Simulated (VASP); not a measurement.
# Be2Ag (Fd-3m) in VASP: further runs

Runs on Be2Ag. Level: r2SCAN. Tasks: single point.

Program: VASP 6.6.1. These are calculated values, not measurements. Logs are shortened: lines on timing, memory, paths and dates and some standing lists are left out, and cuts for length are marked.

### 1 The cell of the first run

Symmetry: Fd-3m, No. 227, cubic system. The conventional cell has a = 6.382 Å, b = 6.382 Å, c = 6.382 Å, α = 90.00°, β = 90.00°, γ = 90.00°. Within 3.0 Å of Be (site symmetry -3m) lie 6 Be at 2.26 Å and 6 Ag at 2.65 Å. Within 3.5 Å of Ag (site symmetry -43m) lie 12 Be at 2.65 Å and 4 Ag at 2.76 Å.

### 2 Single point, r2SCAN

Contents of POSCAR:

```
Be2Ag
1.0
    0.0000000000      3.1910028343      3.1910028343
    3.1910028343      0.0000000000      3.1910028343
    3.1910028343      3.1910028343      0.0000000000
Be Ag
4 2
Direct
    0.6250000000      0.6250000000      0.6250000000
    0.1250000000      0.6250000000      0.6250000000
    0.6250000000      0.6250000000      0.1250000000
    0.6250000000      0.1250000000      0.6250000000
    0.0000000000      0.0000000000      0.0000000000
    0.2500000000      0.2500000000      0.2500000000
```

Contents of INCAR.step1:

```
SYSTEM = Be2Ag
ALGO = Normal ; EDIFF = 1E-4
ENCUT = 520 ; GGA = PE
ISMEAR = -1 ; LASPH = .TRUE.
LCHARG = .FALSE. ; LREAL = .FALSE.
LWAVE = .TRUE. ; NBANDS = 24
NELM = 80 ; PREC = Accurate
SIGMA = 0.1
```

Contents of INCAR.step2:

```
SYSTEM = Be2Ag
ALGO = Normal ; EDIFF = 1E-6
ENCUT = 520 ; ISIF = 2
ISMEAR = -1 ; ISTART = 1
LASPH = .TRUE. ; LCHARG = .TRUE.
LELF = .TRUE. ; LMIXTAU = .TRUE.
LREAL = .FALSE. ; LVHAR = .TRUE.
LWAVE = .FALSE. ; METAGGA = R2SCAN
NBANDS = 24 ; NELM = 80
PREC = Accurate ; SIGMA = 0.1
```

Contents of KPOINTS:

```
k-points
0
G
  9 9 9
  0 0 0
```

Potentials or basis: VASP PAW PBE potentials, release 64 (Be, Ag).

Run with:

```sh
$ cat potpaw_PBE.64/Be/POTCAR potpaw_PBE.64/Ag/POTCAR > POTCAR
$ cp INCAR.step1 INCAR
$ mpirun -np 1 vasp_std > vasp.out
$ cp INCAR.step2 INCAR
$ mpirun -np 1 vasp_std > vasp.out
```

OUTCAR:

```text
SYSTEM = Be2Ag
   EDIFF = 1E-6
   ENCUT = 520
   ISIF = 2
   ISMEAR = -1
   ISTART = 1
   LASPH = .TRUE.
   LREAL = .FALSE.
   METAGGA = R2SCAN
   NELM = 80
   PREC = Accurate

 ion  position               nearest neighbor table
   1  0.625  0.625  0.625-   2 2.26   3 2.26   4 2.26   3 2.26   4 2.26   2 2.26   6 2.65   5 2.65
                             6 2.65   5 2.65   6 2.65   5 2.65
   2  0.125  0.625  0.625-   1 2.26   3 2.26   4 2.26   1 2.26   3 2.26   4 2.26   6 2.65   5 2.65
                             5 2.65   6 2.65   5 2.65   6 2.65
   3  0.625  0.625  0.125-   1 2.26   1 2.26   2 2.26   4 2.26   4 2.26   2 2.26   6 2.65   5 2.65
                             6 2.65   5 2.65   6 2.65   5 2.65
   4  0.625  0.125  0.625-   1 2.26   3 2.26   1 2.26   2 2.26   3 2.26   2 2.26   6 2.65   5 2.65
                             6 2.65   5 2.65   6 2.65   5 2.65
   5  0.000  0.000  0.000-   2 2.65   4 2.65   4 2.65   1 2.65   2 2.65   3 2.65   1 2.65   2 2.65
                             4 2.65   1 2.65   3 2.65   3 2.65   6 2.76   6 2.76   6 2.76   6 2.76
   6  0.250  0.250  0.250-   2 2.65   4 2.65   3 2.65   1 2.65   2 2.65   4 2.65   1 2.65   2 2.65
                             3 2.65   1 2.65   3 2.65   4 2.65   5 2.76   5 2.76   5 2.76   5 2.76

  LATTYP: Found a face centered cubic cell.
 ALAT       =     6.3820056686

  Lattice vectors:

 A1 = (   0.0000000000,   3.1910028343,   3.1910028343)
 A2 = (   3.1910028343,   0.0000000000,   3.1910028343)
 A3 = (   3.1910028343,   3.1910028343,   0.0000000000)

Analysis of symmetry for initial positions (statically):
=====================================================================
 Subroutine PRICEL returns:
 Original cell was already a primitive cell.

 Routine SETGRP: Setting up the symmetry group for a
 face centered cubic supercell.

 Subroutine GETGRP returns: Found 48 space group operations
 (whereof 24 operations were pure point group operations)
 out of a pool of 48 trial point group operations.

The static configuration has the point symmetry T_d .
 The point group associated with its full space group is O_h .

Analysis of symmetry for dynamics (positions and initial velocities):
=====================================================================
 Subroutine PRICEL returns:
 Original cell was already a primitive cell.

 Routine SETGRP: Setting up the symmetry group for a
 face centered cubic supercell.

 Subroutine GETGRP returns: Found 48 space group operations
 (whereof 24 operations were pure point group operations)
 out of a pool of 48 trial point group operations.

The dynamic configuration has the point symmetry T_d .
 The point group associated with its full space group is O_h .

 Subroutine INISYM returns: Found 48 space group operations
 (whereof 24 operations are pure point group operations),
 and found     1 'primitive' translations

----------------------------------------------------------------------------------------

                                     Primitive cell

  volume of cell :      64.9848

  direct lattice vectors                    reciprocal lattice vectors
     0.000000000  3.191002834  3.191002834    -0.156690553  0.156690553  0.156690553
     3.191002834  0.000000000  3.191002834     0.156690553 -0.156690553  0.156690553
     3.191002834  3.191002834  0.000000000     0.156690553  0.156690553 -0.156690553

  length of vectors
     4.512759486  4.512759486  4.512759486     0.271396000  0.271396000  0.271396000

  position of ions in fractional coordinates (direct lattice)
     0.625000000  0.625000000  0.625000000
     0.125000000  0.625000000  0.625000000
     0.625000000  0.625000000  0.125000000
     0.625000000  0.125000000  0.625000000
     0.000000000  0.000000000  0.000000000
     0.250000000  0.250000000  0.250000000

  ion indices of the primitive-cell ions
   primitive index   ion index
                 1           1
                 2           2
                 3           3
                 4           4
                 5           5
                 6           6

----------------------------------------------------------------------------------------

 KPOINTS: k-points

Automatic generation of k-mesh.
 Grid dimensions read from file:
 generate k-points for:    9    9    9

 Generating k-lattice:

  Cartesian coordinates                     Fractional coordinates (reciprocal lattice)
    -0.017410061  0.017410061  0.017410061     0.111111111  0.000000000  0.000000000
     0.017410061 -0.017410061  0.017410061     0.000000000  0.111111111  0.000000000
     0.017410061  0.017410061 -0.017410061     0.000000000  0.000000000  0.111111111

  Length of vectors
     0.030155111  0.030155111  0.030155111

  Shift w.r.t. Gamma in fractional coordinates (k-lattice)
     0.000000000  0.000000000  0.000000000

 Subroutine IBZKPT returns following result:
 ===========================================

 Found     35 irreducible k-points:

 Following reciprocal coordinates:
            Coordinates               Weight
  0.000000  0.000000  0.000000      1.000000
  0.111111  0.000000  0.000000      8.000000
  0.222222  0.000000  0.000000      8.000000
  0.333333  0.000000  0.000000      8.000000
  0.444444  0.000000  0.000000      8.000000
  0.111111  0.111111  0.000000      6.000000
[... 16 lines left out ...]
 -0.333333  0.333333  0.000000     12.000000
  0.444444  0.444444  0.000000      6.000000
 [... further k-points ...]
   k-points           NKPTS =     35   k-points in BZ     NKDIM =     35   number of bands    NBANDS=     24
   number of dos      NEDOS =    301   number of ions     NIONS =      6
   total plane-waves  NPLWV =  46656
   dimension x,y,z NGX =    36 NGY =   36 NGZ =   36
   dimension x,y,z NGXF=    72 NGYF=   72 NGZF=   72
   ions per type =               4   2
   NGX,Y,Z   is equivalent  to a cutoff of  13.26, 13.26, 13.26 a.u.
   NGXF,Y,Z  is equivalent  to a cutoff of  26.52, 26.52, 26.52 a.u.
 SYSTEM =  Be2Ag
   PREC   = accura    normal or accurate (medium, high low for compatibility)
   ISTART =      1    job   : 0-new  1-cont  2-samecut
   ICHARG =      0    charge: 1-file 2-atom 10-const
   ISPIN  =      1    spin polarized calculation?
   LNONCOLLINEAR =      F non collinear calculations
   LSORBIT =      F    spin-orbit coupling
   LASPH  =      T    aspherical Exc in radial PAW
   ENCUT  =  520.0 eV  38.22 Ry    6.18 a.u.   8.39  8.39  8.39*2*pi/ulx,y,z
   NELM   =     80;   NELMIN=  2; NELMDL=  0     # of ELM steps
   EDIFF  = 0.1E-05   stopping-criterion for ELM
   LREAL  =      F    real-space projection
   EDIFFG = 0.1E-04   stopping-criterion for IOM
   NSW    =      0    number of steps for IOM
   IBRION =     -1    ionic relax: 0-MD 1-quasi-New 2-CG
   NFREE  =      0    steps in history (QN), initial steepest desc. (CG)
   ISIF   =      2    stress and relaxation
   ISYM   =      2    0-nonsym 1-usesym 2-fastsym
   POTIM  = 0.5000    time-step for ionic-motion
   TEBEG  =    0.0;   TEEND  =   0.0 temperature during run
   PSTRESS=    0.0 pullay stress
   NELECT =      30.0000    total number of electrons
   NUPDOWN=      -1.0000    fix difference up-down
   EMIN   =  10.00;   EMAX   =-10.00  energy-range for DOS
   EFERMI =   0.00;   METHOD = LEGACY
   ISMEAR =    -1;   SIGMA  =   0.10  broadening in eV -4-tet -1-fermi 0-gaus
   EFERMI_NEDOS =   21; number of points for ismear=-14 and -15
   IALGO  =     38    algorithm
   IMIX   =      4    mixing-type and parameters
     AMIX     =   0.40;   BMIX     =  1.00
     AMIX_MAG =   1.60;   BMIX_MAG =  1.00
  volume/ion in A,a.u.               =      10.83        73.09
  Fermi-wavevector in a.u.,A,eV,Ry     =   1.265255  2.390985 21.781161  1.600870
  Thomas-Fermi vector in A             =   2.398518
   LORBIT       =      0    0 simple, 1 ext, 2 COOP (PROOUT), +10 PAW based schemes
   METAGGA = R2SCAN    functional components
   LHFCALC =     F    Hartree Fock is set to
   AEXX    =    0.0000 exact exchange contribution
   IVDW    =     0    specifies the selected vdW correction
   LEPSILON=     F    determine dielectric tensor
   LRPA    =     F    only Hartree local field effects (RPA)
 non-spin polarized calculation
  energy-cutoff  :      520.00
  volume of cell :       64.98
 maximum number of plane-waves:      1807
 NGX is ok and might be reduce to    36
   NGX = 17   NGY = 17   NGZ = 17

 number of electron      30.0000001 magnetization

 Free energy of the ion-electron system (eV)
  ---------------------------------------------------
  ext. energy  EPLUGINS =         0.00000000
  ---------------------------------------------------
  free energy    TOTEN  =       -59.94687242 eV

  energy without entropy =      -59.92097127  energy(sigma->0) =      -59.93392184

 E-fermi :   8.1470     XC(G=0): -12.4559

 val. band max:        8.1258126602   @ k =   0.4444   0.3333   0.1111
 cond. band min:       8.2345668009   @ k =   0.1111   0.1111   0.0000
 fundamental gap:      0.1087541406
 Fermi energy:         8.1469900954

 k-point     1 :       0.0000    0.0000    0.0000
  band No.  band energies     occupation
      1      -2.4954      2.00000
      2       1.1003      2.00000
      3       1.1003      2.00000
      4       1.6392      2.00000
      5       1.6392      2.00000
      6       1.6392      2.00000
[... 16 lines left out ...]
     23      13.8362      0.00000
     24      13.8362      0.00000

 k-point     2 :       0.1111    0.0000    0.0000
  band No.  band energies     occupation
      1      -2.3623      2.00000
      2       1.0984      2.00000
      3       1.0984      2.00000
      4       1.5846      2.00000
      5       1.6733      2.00000
      6       1.6733      2.00000
[... 16 lines left out ...]
     23      14.9624      0.00000
     24      14.9624      0.00000
[... 565 lines left out ...]
     23      18.1037      0.00000
     24      18.5822      0.00000

 k-point    24 :       0.4444    0.4444    0.0000
  band No.  band energies     occupation
      1      -0.2184      2.00000
      2       0.1572      2.00000
      3       1.1799      2.00000
      4       1.6690      2.00000
      5       1.6690      2.00000
      6       1.7605      2.00000
[... 16 lines left out ...]
     23      18.4066      0.00000
     24      19.3851      0.00000

 [... further k-points ...]

------------------------ aborting loop because EDIFF is reached ----------------------------------------

  FORCE on cell =-STRESS in cart. coord.  units (eV):
  Direction    XX          YY          ZZ          XY          YZ          ZX
  --------------------------------------------------------------------------------------
  -------------------------------------------------------------------------------------
  Total        0.0520920      0.0520920      0.0520920     -0.0000000      0.0000000     -0.0000000
  in kB        1.2843113      1.2843113      1.2843113     -0.0000000      0.0000000     -0.0000000
  external PRESSURE =       1.2843113 kB  Pullay stress =       0.0000000 kB

 VOLUME and BASIS-vectors are now :
 -----------------------------------------------------------------------------
  energy-cutoff  :      520.00
  volume of cell :       64.98
      direct lattice vectors                 reciprocal lattice vectors
     0.000000000  3.191002834  3.191002834    -0.156690553  0.156690553  0.156690553
     3.191002834  0.000000000  3.191002834     0.156690553 -0.156690553  0.156690553
     3.191002834  3.191002834  0.000000000     0.156690553  0.156690553 -0.156690553

 POSITION                                       TOTAL-FORCE (eV/Angst)
 -----------------------------------------------------------------------------------
      3.98875      3.98875      3.98875         0.000000      0.000000      0.000000
      3.98875      2.39325      2.39325         0.000000      0.000000      0.000000
      2.39325      2.39325      3.98875         0.000000      0.000000      0.000000
      2.39325      3.98875      2.39325         0.000000      0.000000      0.000000
      0.00000      0.00000      0.00000        -0.000000     -0.000000     -0.000000
      1.59550      1.59550      1.59550         0.000000      0.000000      0.000000
 -----------------------------------------------------------------------------------
    total drift:                                0.000000     -0.000000      0.000000

  FREE ENERGIE OF THE ION-ELECTRON SYSTEM (eV)
  ---------------------------------------------------
  free  energy   TOTEN  =       -59.9468724205 eV

  energy  without entropy=      -59.9209712669  energy(sigma->0) =      -59.93392184
```

Wall time 3.5 min (1 thread of Intel Xeon 6975P-C (Granite Rapids), shared host); peak memory 0.24 GiB.

What came out:

```yaml
Free_energy: -59.9469 eV
Pressure: 0.1 GPa
Band_gap_on_the_k_mesh: zero (bands 15 and 16 overlap by 2.18 eV)
```

Levels at points of the mesh, in eV from the Fermi level:
| k point | band 13 | band 14 | band 15 | band 16 | band 17 | band 18 |
| --- | --- | --- | --- | --- | --- | --- |
| (0.00, 0.00, 0.00) | 0.40 | 0.40 | 0.40 | 2.92 | 3.37 | 3.37 |

Caveat: the PAW data sets were made with another functional, which shifts forces and pressure a little.

### 3 Single point, r2SCAN

Changes to POSCAR since step 2:

```diff
@@ -2,5 +2,5 @@
 1.0
-    0.0000000000      3.1910028343      3.1910028343
-    3.1910028343      0.0000000000      3.1910028343
-    3.1910028343      3.1910028343      0.0000000000
+    0.0000000000      3.1910028300      3.1910028300
+    3.1910028300      0.0000000000      3.1910028300
+    3.1910028300      3.1910028300      0.0000000000
 Be Ag
```

Contents of INCAR.step1:

```
SYSTEM = Be2Ag
PREC = Accurate
ENCUT = 520
ISMEAR = -1
SIGMA = 0.1
LREAL = .False.
LASPH = .True.
NELM = 100
NBANDS = 24
GGA = PE
ALGO = Normal
EDIFF = 1E-4
LWAVE = .True.
LCHARG = .False.
```

Contents of INCAR.step2:

```
SYSTEM = Be2Ag
PREC = Accurate
ENCUT = 520
EDIFF = 1E-7
ISMEAR = -1
SIGMA = 0.1
LREAL = .False.
LASPH = .True.
NELM = 100
ALGO = Normal
ISIF = 2
LWAVE = .False.
LCHARG = .True.
METAGGA = R2SCAN
LMIXTAU = .True.
LELF = .True.
LVHAR = .True.
NBANDS = 24
ISTART = 1
```

Contents of KPOINTS:

```
regular mesh
0
Gamma
  9 9 9
  0 0 0
```

Potentials or basis: VASP PAW PBE potentials, release 64 (Be, Ag).

Run with:

```sh
$ cat potpaw_PBE.64/Be/POTCAR potpaw_PBE.64/Ag/POTCAR > POTCAR
$ cp INCAR.step1 INCAR
$ mpirun -np 1 vasp_std > vasp.out
$ cp INCAR.step2 INCAR
$ mpirun -np 1 vasp_std > vasp.out
```

It took 3.9 min on 1 thread of Intel Xeon 6975P-C (Granite Rapids), shared host; peak memory 0.23 GiB.

Results (log left out):

```
Free energy            : -59.9469 eV
Pressure               : 0.1 GPa
Band gap on the k mesh : zero (bands 15 and 16 overlap by 2.18 eV)
```

Levels at points of the mesh, in eV from the Fermi level:
| k point | band 11 | band 12 | band 13 | band 14 | band 15 | band 16 | band 17 | band 18 | band 19 | band 20 |
| --- | --- | --- | --- | --- | --- | --- | --- | --- | --- | --- |
| (0.00, 0.00, 0.00) | -4.73 | -3.54 | 0.40 | 0.40 | 0.40 | 2.92 | 3.37 | 3.37 | 3.37 | 4.55 |

Caveat: the PAW data sets were made with another functional, which shifts forces and pressure a little.

(Continued in part 2 of 2.)

The gap in the log of VASP goes by the Fermi energy; the results here count the filled bands.